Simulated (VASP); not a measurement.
# LaAg (Pm-3m) in VASP: vibrations by perturbation theory with PBEsol

Aim: the vibrations by perturbation theory of LaAg with PBEsol.

Everything below comes from runs of VASP 6.6.1. Logs are shortened: lines on timing, memory, paths and dates and some standing lists are left out, and cuts for length are marked.

## 1. The cell of the first run

The structure is cubic, space group Pm-3m (No. 221). The conventional cell has a = 3.753 Å, b = 3.753 Å, c = 3.753 Å, α = 90.00°, β = 90.00°, γ = 90.00°. La (site symmetry m-3m) has 8 Ag at 3.25 Å and 6 La at 3.75 Å within 4.3 Å. Ag (site symmetry m-3m) has 8 La at 3.25 Å and 6 Ag at 3.75 Å within 4.3 Å.

## 2. Vibrations by perturbation theory, PBEsol

INCAR

```
PREC     = Accurate       # precision mode
ENCUT    = 520            # plane-wave cutoff, eV
EDIFF    = 1E-8           # SCF threshold, eV
ISMEAR   = 1              # smearing method
SIGMA    = 0.2            # smearing width, eV
LREAL    = F              # projectors in reciprocal space
LASPH    = T              # aspherical terms in the spheres
NELM     = 80             # most SCF steps
ALGO     = Normal         # electronic algorithm
ISIF     = 2              # what is computed and relaxed
LWAVE    = F              # write WAVECAR
LCHARG   = T              # write CHGCAR
GGA      = PS             # functional
NBANDS   = 18             # bands
IBRION   = 8              # ionic algorithm
NSW      = 1              # ionic steps
```

KPOINTS

```
regular mesh
0
Gamma
  12 12 12
```

POSCAR

```
LaAg
1.0
    3.7526062995      0.0000000000      0.0000000000
    0.0000000000      3.7526062995      0.0000000000
    0.0000000000      0.0000000000      3.7526062995
La Ag
1 1
Direct
    0.5000000000      0.5000000000      0.5000000000
    0.0000000000      0.0000000000      0.0000000000
```

Potentials or basis: VASP PAW PBE potentials, release 64 (La, Ag).

Run with:

```
> cat potpaw_PBE.64/La/POTCAR potpaw_PBE.64/Ag/POTCAR > POTCAR
> mpirun -np 1 vasp_std > vasp.out
```

OUTCAR:

```text
PREC = Accurate
   ENCUT = 520
   EDIFF = 1E-8
   ISMEAR = 1
   LREAL = F
   LASPH = T
   NELM = 80
   ISIF = 2
   GGA = PS
   IBRION = 8
   NSW = 1

 ion  position               nearest neighbor table
   1  0.500  0.500  0.500-   2 3.25   2 3.25   2 3.25   2 3.25   2 3.25   2 3.25   2 3.25   2 3.25

   2  0.000  0.000  0.000-   1 3.25   1 3.25   1 3.25   1 3.25   1 3.25   1 3.25   1 3.25   1 3.25

  LATTYP: Found a simple cubic cell.
 ALAT       =     3.7526062995

  Lattice vectors:

 A1 = (   3.7526062995,   0.0000000000,   0.0000000000)
 A2 = (   0.0000000000,   3.7526062995,   0.0000000000)
 A3 = (   0.0000000000,   0.0000000000,   3.7526062995)

Analysis of symmetry for initial positions (statically):
=====================================================================
 Subroutine PRICEL returns:
 Original cell was already a primitive cell.

 Routine SETGRP: Setting up the symmetry group for a
 simple cubic supercell.

 Subroutine GETGRP returns: Found 48 space group operations
 (whereof 48 operations were pure point group operations)
 out of a pool of 48 trial point group operations.

The static configuration has the point symmetry O_h .

Analysis of symmetry for dynamics (positions and initial velocities):
=====================================================================
 Subroutine PRICEL returns:
 Original cell was already a primitive cell.

 Routine SETGRP: Setting up the symmetry group for a
 simple cubic supercell.

 Subroutine GETGRP returns: Found 48 space group operations
 (whereof 48 operations were pure point group operations)
 out of a pool of 48 trial point group operations.

The dynamic configuration has the point symmetry O_h .

 Subroutine INISYM returns: Found 48 space group operations
 (whereof 48 operations are pure point group operations),
 and found     1 'primitive' translations

----------------------------------------------------------------------------------------

                                     Primitive cell

  volume of cell :      52.8444

  direct lattice vectors                    reciprocal lattice vectors
     3.752606300  0.000000000  0.000000000     0.266481459  0.000000000  0.000000000
     0.000000000  3.752606300  0.000000000     0.000000000  0.266481459  0.000000000
     0.000000000  0.000000000  3.752606300     0.000000000  0.000000000  0.266481459

  length of vectors
     3.752606300  3.752606300  3.752606300     0.266481459  0.266481459  0.266481459

  position of ions in fractional coordinates (direct lattice)
     0.500000000  0.500000000  0.500000000
     0.000000000  0.000000000  0.000000000

  ion indices of the primitive-cell ions
   primitive index   ion index
                 1           1
                 2           2

----------------------------------------------------------------------------------------

 KPOINTS: regular mesh

Automatic generation of k-mesh.
 Grid dimensions read from file:
 generate k-points for:   12   12   12

 Generating k-lattice:

  Cartesian coordinates                     Fractional coordinates (reciprocal lattice)
     0.022206788  0.000000000  0.000000000     0.083333333  0.000000000  0.000000000
     0.000000000  0.022206788  0.000000000     0.000000000  0.083333333  0.000000000
     0.000000000  0.000000000  0.022206788     0.000000000  0.000000000  0.083333333

  Length of vectors
     0.022206788  0.022206788  0.022206788

  Shift w.r.t. Gamma in fractional coordinates (k-lattice)
     0.000000000  0.000000000  0.000000000

 Subroutine IBZKPT returns following result:
 ===========================================

 Found     84 irreducible k-points:

 Following reciprocal coordinates:
            Coordinates               Weight
  0.000000  0.000000  0.000000      1.000000
  0.083333  0.000000  0.000000      6.000000
  0.166667  0.000000  0.000000      6.000000
  0.250000  0.000000  0.000000      6.000000
  0.333333  0.000000  0.000000      6.000000
  0.416667  0.000000  0.000000      6.000000
[... 16 lines left out ...]
  0.333333  0.333333  0.000000     12.000000
  0.416667  0.333333  0.000000     24.000000
 [... further k-points ...]
   k-points           NKPTS =     84   k-points in BZ     NKDIM =     84   number of bands    NBANDS=     18
   number of dos      NEDOS =    301   number of ions     NIONS =      2
   total plane-waves  NPLWV =  21952
   dimension x,y,z NGX =    28 NGY =   28 NGZ =   28
[... 15 lines left out ...]
   LREAL  =      F    real-space projection
   EDIFFG = 0.1E-06   stopping-criterion for IOM
   NSW    =      1    number of steps for IOM
   IBRION =      8    ionic relax: 0-MD 1-quasi-New 2-CG
   NFREE  =      0    steps in history (QN), initial steepest desc. (CG)
   ISIF   =      2    stress and relaxation
   ISYM   =      2    0-nonsym 1-usesym 2-fastsym
   POTIM  = 0.5000    time-step for ionic-motion
   TEBEG  =    0.0;   TEEND  =   0.0 temperature during run
   PSTRESS=    0.0 pullay stress
   NELECT =      22.0000    total number of electrons
   NUPDOWN=      -1.0000    fix difference up-down
   EMIN   =  10.00;   EMAX   =-10.00  energy-range for DOS
   EFERMI =   0.00;   METHOD = LEGACY
   ISMEAR =     1;   SIGMA  =   0.20  broadening in eV -4-tet -1-fermi 0-gaus
   EFERMI_NEDOS =   21; number of points for ismear=-14 and -15
   IALGO  =     38    algorithm
   IMIX   =      4    mixing-type and parameters
     AMIX     =   0.40;   BMIX     =  1.00
     AMIX_MAG =   1.60;   BMIX_MAG =  1.00
  volume/ion in A,a.u.               =      26.42       178.31
  Fermi-wavevector in a.u.,A,eV,Ry     =   1.222408  2.310015 20.330920  1.494280
  Thomas-Fermi vector in A             =   2.357555
   LORBIT       =      0    0 simple, 1 ext, 2 COOP (PROOUT), +10 PAW based schemes
   GGA     = PS    functional components
   LHFCALC =     F    Hartree Fock is set to
   AEXX    =    0.0000 exact exchange contribution
   IVDW    =     0    specifies the selected vdW correction
   LEPSILON=     F    determine dielectric tensor
   LRPA    =     F    only Hartree local field effects (RPA)
 non-spin polarized calculation
 Methfessel and Paxton  Order N= 1 SIGMA  =   0.20
  energy-cutoff  :      520.00
  volume of cell :       52.84
 maximum number of plane-waves:      1452
 NGX is ok and might be reduce to    28
   NGX = 13   NGY = 13   NGZ = 13

--------------------------------------- Ionic step        1  -------------------------------------------

 number of electron      21.9999985 magnetization

 Free energy of the ion-electron system (eV)
  ---------------------------------------------------
  ext. energy  EPLUGINS =         0.00000000
  ---------------------------------------------------
  free energy    TOTEN  =        -9.10314483 eV

  energy without entropy =       -9.10542246  energy(sigma->0) =       -9.10390404

 E-fermi :   8.3586     XC(G=0): -10.6822

 val. band max:        8.3560761633   @ k =   0.2500   0.0000   0.0000
 cond. band min:       8.3734768968   @ k =   0.3333   0.0833   0.0000
 fundamental gap:      0.0174007334
 Fermi energy:         8.3586047935

 k-point     1 :       0.0000    0.0000    0.0000
  band No.  band energies     occupation
      1     -24.6615      2.00000
      2      -7.9983      2.00000
      3      -7.9983      2.00000
      4      -7.9983      2.00000
      5       2.9683      2.00000
      6       2.9683      2.00000
[... 481 lines left out ...]
      5       3.1471      2.00000
      6       3.2198      2.00000
[... 10 lines left out ...]
     17      10.3585     -0.00000
     18      10.4533     -0.00000

 [... further k-points ...]

------------------------ aborting loop because EDIFF is reached ----------------------------------------

  FORCE on cell =-STRESS in cart. coord.  units (eV):
  Direction    XX          YY          ZZ          XY          YZ          ZX
  --------------------------------------------------------------------------------------
  -------------------------------------------------------------------------------------
  Total       -0.0306437     -0.0306437     -0.0306437     -0.0000000     -0.0000000      0.0000000
  in kB       -0.9290784     -0.9290784     -0.9290784     -0.0000000     -0.0000000      0.0000000
  external PRESSURE =      -0.9290784 kB  Pullay stress =       0.0000000 kB

 VOLUME and BASIS-vectors are now :
 -----------------------------------------------------------------------------
  energy-cutoff  :      520.00
  volume of cell :       52.84
      direct lattice vectors                 reciprocal lattice vectors
     3.752606300  0.000000000  0.000000000     0.266481459  0.000000000  0.000000000
     0.000000000  3.752606300  0.000000000     0.000000000  0.266481459  0.000000000
     0.000000000  0.000000000  3.752606300     0.000000000  0.000000000  0.266481459

 POSITION                                       TOTAL-FORCE (eV/Angst)
 -----------------------------------------------------------------------------------
      1.87630      1.87630      1.87630         0.000000      0.000000      0.000000
      0.00000      0.00000      0.00000         0.000000      0.000000      0.000000
 -----------------------------------------------------------------------------------
    total drift:                               -0.000000      0.000000      0.000000

  FREE ENERGIE OF THE ION-ELECTRON SYSTEM (eV)
  ---------------------------------------------------
  free  energy   TOTEN  =        -9.1031448338 eV

  energy  without entropy=       -9.1054224567  energy(sigma->0) =       -9.10390404

[... ionic steps 2 to 3 ...]

--------------------------------------- Ionic step        4  -------------------------------------------

------------------------ aborting loop because EDIFF is reached ----------------------------------------

[... ionic steps 5 to 6 ...]

--------------------------------------- Ionic step        7  -------------------------------------------

 Free energy of the ion-electron system (eV)
  ---------------------------------------------------
  ---------------------------------------------------
  free energy    TOTEN  =        -0.29809392 eV

  energy without entropy =       -0.29809392

------------------------ aborting loop because EDIFF is reached ----------------------------------------

 INTERNAL STRAIN TENSOR  FOR ION    2  DIRECTION 1   (eV/Angst):
 -----------------------------------------------------------------------------
     0.03197 -0.00000  0.00000
    -0.00000 -0.01064  0.00000
     0.00000  0.00000 -0.01064

 INTERNAL STRAIN TENSOR FOR ION    2 for displacements in x,y,z  (eV/Angst):
          X           Y           Z          XY          YZ          ZX
  --------------------------------------------------------------------------------
  x     0.00000     0.00000     0.00000     0.00000     0.00000     0.00000
  y     0.00000     0.00000     0.00000     0.00000     0.00000     0.00000
  z     0.00000     0.00000     0.00000     0.00000     0.00000     0.00000

 SECOND DERIVATIVES (NOT SYMMETRIZED)
 ------------------------------------
               1X          1Y          1Z          2X          2Y          2Z
  1X    -2.385544   -0.000000    0.000000    2.385544    0.000000    0.000000
  1Y    -0.000000   -2.385544    0.000000    0.000000    2.385544   -0.000000
  1Z    -0.000000   -0.000000   -2.385544    0.000000    0.000000    2.385544
  2X     2.377882   -0.000000    0.000000   -2.377882    0.000000   -0.000000
  2Y     0.000000    2.377882   -0.000000   -0.000000   -2.377882    0.000000
  2Z    -0.000000    0.000000    2.377882    0.000000   -0.000000   -2.377882

 Eigenvectors and eigenvalues of the dynamical matrix
 ----------------------------------------------------

   1 f  =    3.095983 THz    19.452638 2PiTHz  103.270893 cm-1    12.803953 meV
             X         Y         Z           dx          dy          dz
      1.876303  1.876303  1.876303     0.661751    0.000000    0.000000
      0.000000  0.000000  0.000000    -0.749723    0.000000    0.000000
[... 21 lines left out ...]
   6 f/i=    0.002471 THz     0.015525 2PiTHz    0.082418 cm-1     0.010219 meV
             X         Y         Z           dx          dy          dz
      1.876303  1.876303  1.876303    -0.153702    0.511465   -0.526179
      0.000000  0.000000  0.000000    -0.135667    0.451450   -0.464438

--------------------------------------------------------------------------------------------------------

 ELASTIC MODULI CONTR FROM IONIC RELAXATION (kBar)
 Direction    XX          YY          ZZ          XY          YZ          ZX
 --------------------------------------------------------------------------------
 XX           0.0000      0.0000      0.0000      0.0000      0.0000      0.0000
 YY           0.0000      0.0000      0.0000      0.0000      0.0000      0.0000
 ZZ           0.0000      0.0000      0.0000      0.0000      0.0000      0.0000
 XY           0.0000      0.0000      0.0000      0.0000      0.0000      0.0000
 YZ           0.0000      0.0000      0.0000      0.0000      0.0000      0.0000
 ZX           0.0000      0.0000      0.0000      0.0000      0.0000      0.0000
 --------------------------------------------------------------------------------
```

It took 12 min on 1 thread of AMD EPYC 9R14 (Zen 4), shared host; peak memory 0.51 GiB.

Results:

* Highest phonon frequency at Γ: 103 cm⁻¹

Phonon frequencies in cm⁻¹ (negative: imaginary):
| q point | frequencies |
| --- | --- |
| (0.000, 0.000, 0.000) | 0 0 0 103 103 103 |

Caveat: the PAW data sets were made with another functional, which shifts forces and pressure a little; spin-orbit coupling is left out, which moves the levels of the heavy elements.
